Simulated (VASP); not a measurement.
# Ca6HfO8 (Fm-3m) in VASP: electric field gradients with r2SCAN

Aim: the electric field gradients of Ca6HfO8 with r2SCAN.

All numbers are computed with VASP 6.6.1; they aren't measurements. Logs are shortened: lines on timing, memory, paths and dates and some standing lists are left out, and cuts for length are marked.

## 1. The cell of the first run

Symmetry: Fm-3m, No. 225, cubic system. Conventional cell: a = 9.543 Å, b = 9.543 Å, c = 9.543 Å, α = 90.00°, β = 90.00°, γ = 90.00°. Ca (site symmetry mmm) has 6 O at 2.39 to 2.40 Å within 3.2 Å. Within 2.8 Å of Hf (site symmetry m-3m) lie 6 O at 2.09 Å. Within 2.8 Å of O (site symmetry 4mm) lie 1 Hf at 2.09 Å and 4 Ca at 2.40 Å. Within 3.2 Å of O (site symmetry -43m) lie 6 Ca at 2.39 Å.

## 2. Electric field gradients, r2SCAN

Input file POSCAR:

```
Ca6HfO8
1.0
    0.0000000000      4.7712913300      4.7712913300
    4.7712913300      0.0000000000      4.7712913300
    4.7712913300      4.7712913300      0.0000000000
Ca Hf O
6 1 8
Direct
    0.5000000000      0.0000000000      0.0000000000
    0.5000000000      0.0000000000      0.5000000000
    0.0000000000      0.0000000000      0.5000000000
    0.5000000000      0.5000000000      0.0000000000
    0.0000000000      0.5000000000      0.0000000000
    0.0000000000      0.5000000000      0.5000000000
    0.0000000000      0.0000000000      0.0000000000
    0.7806964300      0.2193035700      0.2193035700
    0.2500000000      0.2500000000      0.2500000000
    0.2193035700      0.7806964300      0.2193035700
    0.2193035700      0.2193035700      0.7806964300
    0.7806964300      0.2193035700      0.7806964300
    0.7806964300      0.7806964300      0.2193035700
    0.7500000000      0.7500000000      0.7500000000
    0.2193035700      0.7806964300      0.7806964300
```

Input file INCAR.step1:

```
SYSTEM = Ca6HfO8
PREC     = Accurate       ! precision mode
ENCUT    = 520            ! plane-wave cutoff, eV
ISMEAR   = -1             ! smearing method
SIGMA    = 0.02           ! smearing width, eV
LREAL    = Auto         
LASPH    = .TRUE.         ! aspherical terms in the spheres
NELM     = 100            ! most SCF steps
NBANDS   = 72             ! bands
GGA      = PE             ! functional
ALGO     = Normal         ! electronic algorithm
EDIFF    = 1E-4           ! SCF threshold, eV
LWAVE    = .TRUE.         ! write WAVECAR
LCHARG   = .FALSE.        ! write CHGCAR
```

Input file INCAR.step2:

```
SYSTEM = Ca6HfO8
PREC     = Accurate       ! precision mode
ENCUT    = 520            ! plane-wave cutoff, eV
EDIFF    = 1E-8           ! SCF threshold, eV
ISMEAR   = -1             ! smearing method
SIGMA    = 0.02           ! smearing width, eV
LREAL    = Auto         
LASPH    = .TRUE.         ! aspherical terms in the spheres
NELM     = 100            ! most SCF steps
ALGO     = Normal         ! electronic algorithm
ISIF     = 2              ! what is computed and relaxed
LWAVE    = .FALSE.        ! write WAVECAR
LCHARG   = .FALSE.        ! write CHGCAR
METAGGA  = R2SCAN         ! meta-GGA
LMIXTAU  = .TRUE.       
LEFG     = .TRUE.       
NBANDS   = 72             ! bands
ISTART   = 1
```

Input file KPOINTS:

```
Automatic mesh
0
G
  4 4 4
  0 0 0
```

Potentials or basis: VASP PAW PBE potentials, release 64 (Ca_sv, Hf_pv, O).

The run is started by

```console
> cat potpaw_PBE.64/Ca_sv/POTCAR potpaw_PBE.64/Hf_pv/POTCAR potpaw_PBE.64/O/POTCAR > POTCAR
> cp INCAR.step1 INCAR
> mpirun -np 1 vasp_std > vasp.out
> cp INCAR.step2 INCAR
> mpirun -np 1 vasp_std > vasp.out
```

OUTCAR:

```text
SYSTEM = Ca6HfO8
   PREC = Accurate
   ENCUT = 520
   EDIFF = 1E-8
   ISMEAR = -1
   LREAL = Auto
   LASPH = .TRUE.
   NELM = 100
   ISIF = 2
   METAGGA = R2SCAN
   ISTART = 1

 ion  position               nearest neighbor table
   1  0.500  0.000  0.000-   9 2.39  14 2.39  11 2.40  12 2.40  13 2.40  10 2.40   7 3.37   7 3.37

   2  0.500  0.000  0.500-   9 2.39  14 2.39  11 2.40  13 2.40   8 2.40  15 2.40   7 3.37   7 3.37

   3  0.000  0.000  0.500-   9 2.39  14 2.39  10 2.40  12 2.40   8 2.40  15 2.40   7 3.37   7 3.37

   4  0.500  0.500  0.000-   9 2.39  14 2.39  10 2.40  12 2.40   8 2.40  15 2.40   7 3.37   7 3.37

   5  0.000  0.500  0.000-   9 2.39  14 2.39  11 2.40  13 2.40   8 2.40  15 2.40   7 3.37   7 3.37

   6  0.000  0.500  0.500-   9 2.39  14 2.39  11 2.40  12 2.40  13 2.40  10 2.40   7 3.37   7 3.37

   7  0.000  0.000  0.000-   8 2.09  10 2.09  11 2.09  12 2.09  13 2.09  15 2.09   1 3.37   3 3.37
                             5 3.37   2 3.37   3 3.37   6 3.37   4 3.37   5 3.37   6 3.37   1 3.37
   8  0.781  0.219  0.219-   7 2.09   3 2.40   4 2.40   5 2.40   2 2.40
   9  0.250  0.250  0.250-   1 2.39   2 2.39   3 2.39   4 2.39   5 2.39   6 2.39
  10  0.219  0.781  0.219-   7 2.09   3 2.40   4 2.40   6 2.40   1 2.40
  11  0.219  0.219  0.781-   7 2.09   2 2.40   5 2.40   6 2.40   1 2.40
  12  0.781  0.219  0.781-   7 2.09   3 2.40   4 2.40   6 2.40   1 2.40
  13  0.781  0.781  0.219-   7 2.09   2 2.40   5 2.40   6 2.40   1 2.40
  14  0.750  0.750  0.750-   1 2.39   2 2.39   3 2.39   4 2.39   5 2.39   6 2.39
  15  0.219  0.781  0.781-   7 2.09   3 2.40   4 2.40   5 2.40   2 2.40

  LATTYP: Found a face centered cubic cell.
 ALAT       =     9.5425826600

  Lattice vectors:

 A1 = (   0.0000000000,   4.7712913300,   4.7712913300)
 A2 = (   4.7712913300,   0.0000000000,   4.7712913300)
 A3 = (   4.7712913300,   4.7712913300,   0.0000000000)

Analysis of symmetry for initial positions (statically):
=====================================================================
 Subroutine PRICEL returns:
 Original cell was already a primitive cell.

 Routine SETGRP: Setting up the symmetry group for a
 face centered cubic supercell.

 Subroutine GETGRP returns: Found 48 space group operations
 (whereof 48 operations were pure point group operations)
 out of a pool of 48 trial point group operations.

The static configuration has the point symmetry O_h .

Analysis of symmetry for dynamics (positions and initial velocities):
=====================================================================
 Subroutine PRICEL returns:
 Original cell was already a primitive cell.

 Routine SETGRP: Setting up the symmetry group for a
 face centered cubic supercell.

 Subroutine GETGRP returns: Found 48 space group operations
 (whereof 48 operations were pure point group operations)
 out of a pool of 48 trial point group operations.

The dynamic configuration has the point symmetry O_h .

 Subroutine INISYM returns: Found 48 space group operations
 (whereof 48 operations are pure point group operations),
 and found     1 'primitive' translations

----------------------------------------------------------------------------------------

                                     Primitive cell

  volume of cell :     217.2390

  direct lattice vectors                    reciprocal lattice vectors
     0.000000000  4.771291330  4.771291330    -0.104793433  0.104793433  0.104793433
     4.771291330  0.000000000  4.771291330     0.104793433 -0.104793433  0.104793433
     4.771291330  4.771291330  0.000000000     0.104793433  0.104793433 -0.104793433

  length of vectors
     6.747624909  6.747624909  6.747624909     0.181507551  0.181507551  0.181507551

[... 122 lines left out ...]
  volume of cell :      217.24
 maximum number of plane-waves:      5900
   NGX = 25   NGY = 25   NGZ = 25

 number of electron     118.0000058 magnetization

 Free energy of the ion-electron system (eV)
  ---------------------------------------------------
  ext. energy  EPLUGINS =         0.00000000
  ---------------------------------------------------
  free energy    TOTEN  =      -185.78796495 eV

  energy without entropy =     -185.78796495  energy(sigma->0) =     -185.78796495

 E-fermi :   1.7966     XC(G=0): -10.6897

 val. band max:        1.3321082684   @ k =   0.0000   0.0000   0.0000
 cond. band min:       6.0650422126   @ k =   0.0000   0.0000   0.0000
 fundamental gap:      4.7329339443
 Fermi energy:         1.7966069640

 k-point     1 :       0.0000    0.0000    0.0000
  band No.  band energies     occupation
      1     -37.6802      2.00000
      2     -37.6060      2.00000
      3     -37.6060      2.00000
      4     -37.6060      2.00000
      5     -37.5741      2.00000
      6     -37.5741      2.00000
[... 581 lines left out ...]
     70       9.2007      0.00000
     71       9.2007      0.00000
 [bands above 71 left out]

------------------------ aborting loop because EDIFF is reached ----------------------------------------

  FORCE on cell =-STRESS in cart. coord.  units (eV):
  Direction    XX          YY          ZZ          XY          YZ          ZX
  --------------------------------------------------------------------------------------
  -------------------------------------------------------------------------------------
  Total        0.2048841      0.2048841      0.2048841     -0.0000000      0.0000000     -0.0000000
  in kB        1.5110576      1.5110576      1.5110576     -0.0000000      0.0000000     -0.0000000
  external PRESSURE =       1.5110576 kB  Pullay stress =       0.0000000 kB

 VOLUME and BASIS-vectors are now :
 -----------------------------------------------------------------------------
  energy-cutoff  :      520.00
  volume of cell :      217.24
      direct lattice vectors                 reciprocal lattice vectors
     0.000000000  4.771291330  4.771291330    -0.104793433  0.104793433  0.104793433
     4.771291330  0.000000000  4.771291330     0.104793433 -0.104793433  0.104793433
     4.771291330  4.771291330  0.000000000     0.104793433  0.104793433 -0.104793433

 POSITION                                       TOTAL-FORCE (eV/Angst)
 -----------------------------------------------------------------------------------
      0.00000      2.38565      2.38565        -0.000000      0.000000      0.000000
      2.38565      4.77129      2.38565        -0.000000      0.000000      0.000000
      2.38565      2.38565      0.00000        -0.000000      0.000000      0.000000
      2.38565      2.38565      4.77129        -0.000000      0.000000      0.000000
      2.38565      0.00000      2.38565        -0.000000      0.000000      0.000000
      4.77129      2.38565      2.38565        -0.000000      0.000000      0.000000
      0.00000      0.00000      0.00000        -0.000000      0.000000      0.000000
      2.09272      4.77129      4.77129         0.000515      0.000000      0.000000
      2.38565      2.38565      2.38565        -0.000000      0.000000      0.000000
      4.77129      2.09272      4.77129        -0.000000      0.000515      0.000000
      4.77129      4.77129      2.09272        -0.000000      0.000000      0.000515
      4.77129      7.44986      4.77129        -0.000000     -0.000515      0.000000
      4.77129      4.77129      7.44986        -0.000000      0.000000     -0.000515
      7.15694      7.15694      7.15694        -0.000000     -0.000000      0.000000
      7.44986      4.77129      4.77129        -0.000515      0.000000      0.000000
 -----------------------------------------------------------------------------------
    total drift:                                0.000000      0.000000      0.000000

  FREE ENERGIE OF THE ION-ELECTRON SYSTEM (eV)
  ---------------------------------------------------
  free  energy   TOTEN  =      -185.7879649550 eV

  energy  without entropy=     -185.7879649550  energy(sigma->0) =     -185.78796495

 Electric field gradients (V/A^2)
---------------------------------------------------------------------
 ion       V_xx      V_yy      V_zz      V_xy      V_xz      V_yz
---------------------------------------------------------------------
   1      -5.061     2.530     2.530     0.001     0.001   -21.349
   2       2.530    -5.061     2.530     0.001    21.350     0.001
   3       2.530     2.530    -5.061   -21.349     0.001     0.001
   4       2.530     2.530    -5.061    21.350     0.001     0.001
   5       2.530    -5.061     2.530     0.001   -21.349     0.001
   6      -5.061     2.530     2.530     0.001     0.001    21.350
   7       0.000    -0.000     0.000    -0.001    -0.001    -0.001
   8      -5.628     2.814     2.814     0.004     0.004     0.002
   9       0.000    -0.000    -0.000     0.004     0.004     0.004
  10       2.814    -5.628     2.814     0.004     0.002     0.004
  11       2.814     2.814    -5.628     0.002     0.004     0.004
  12       2.814    -5.628     2.814     0.004     0.002     0.004
  13       2.814     2.814    -5.628     0.002     0.004     0.004
  14       0.000    -0.000    -0.000     0.004     0.004     0.004
  15      -5.628     2.814     2.814     0.004     0.004     0.002
---------------------------------------------------------------------

 Electric field gradients after diagonalization (V/A^2)
 (convention: |V_zz| > |V_xx| > |V_yy|)
----------------------------------------------------------------------
 ion       V_xx      V_yy      V_zz     asymmetry (V_yy - V_xx)/ V_zz
----------------------------------------------------------------------
   1     -18.818    -5.061    23.879       0.576
   2     -18.820    -5.061    23.881       0.576
   3     -18.818    -5.061    23.879       0.576
   4     -18.820    -5.061    23.881       0.576
   5     -18.818    -5.061    23.879       0.576
   6     -18.820    -5.061    23.881       0.576
   7       0.001     0.001    -0.002       0.000
   8       2.816     2.812    -5.628       0.001
   9      -0.004    -0.004     0.008       0.000
  10       2.816     2.812    -5.628       0.001
  11       2.816     2.812    -5.628       0.001
  12       2.816     2.812    -5.628       0.001
  13       2.816     2.812    -5.628       0.001
  14      -0.004    -0.004     0.008       0.000
  15       2.816     2.812    -5.628       0.001
----------------------------------------------------------------------

           NMR quadrupolar parameters

 Cq : quadrupolar parameter    Cq=e*Q*V_zz/h
 eta: asymmetry parameters     (V_yy - V_xx)/ V_zz
 Q  : nuclear electric quadrupole moment in mb (millibarn)
----------------------------------------------------------------------
 ion       Cq(MHz)       eta       Q (mb)
----------------------------------------------------------------------
   1       0.058       0.576       1.000
   2       0.058       0.576       1.000
   3       0.058       0.576       1.000
   4       0.058       0.576       1.000
   5       0.058       0.576       1.000
   6       0.058       0.576       1.000
   7      -0.000       0.000       1.000
   8      -0.014       0.001       1.000
   9       0.000       0.000       1.000
  10      -0.014       0.001       1.000
  11      -0.014       0.001       1.000
  12      -0.014       0.001       1.000
  13      -0.014       0.001       1.000
  14       0.000       0.000       1.000
  15      -0.014       0.001       1.000
----------------------------------------------------------------------
```

It took 53 min on 1 thread of AMD EPYC, shared host; peak memory 0.39 GiB.

What came out:

```yaml
Free_energy: -185.7880 eV
Pressure: 0.2 GPa
Band_gap_on_the_k_mesh: 4.73 eV
Largest_electric_field_gradient_by_atom: Ca +23.9; Hf -0.0; O -5.6, +0.0 (each value once) V/Å²
```

Levels at points of the mesh, in eV from the valence-band top:
| k point | band 57 | band 58 | band 59 | band 60 | band 61 | band 62 |
| --- | --- | --- | --- | --- | --- | --- |
| (0.00, 0.00, 0.00) | 0.00 | 0.00 | 0.00 | 4.73 | 4.73 | 4.73 |
| (0.50, 0.00, 0.00) | -0.59 | -0.09 | -0.09 | 5.57 | 6.12 | 6.12 |
| (0.50, 0.50, 0.00) | -0.24 | -0.16 | -0.16 | 5.37 | 6.04 | 6.40 |

Electric field gradients, principal values (V/Å²):
```tsv
atom	least	middle	greatest (by size)
1 Ca	-5.061	-18.818	23.879
2 Ca	-5.061	-18.820	23.881
3 Ca	-5.061	-18.818	23.879
4 Ca	-5.061	-18.820	23.881
5 Ca	-5.061	-18.818	23.879
6 Ca	-5.061	-18.820	23.881
7 Hf	0.001	0.001	-0.002
8 O	2.812	2.816	-5.628
9 O	-0.004	-0.004	0.008
10 O	2.812	2.816	-5.628
11 O	2.812	2.816	-5.628
12 O	2.812	2.816	-5.628
13 O	2.812	2.816	-5.628
14 O	-0.004	-0.004	0.008
15 O	2.812	2.816	-5.628
```

Caveat: without QUAD_EFG the Cq values of the log hold for a quadrupole moment of 1 mb, not for the nuclei; the PAW data sets were made with another functional, which shifts forces and pressure a little; spin-orbit coupling is left out, which moves the levels of the heavy elements. A k mesh can miss the band edges.
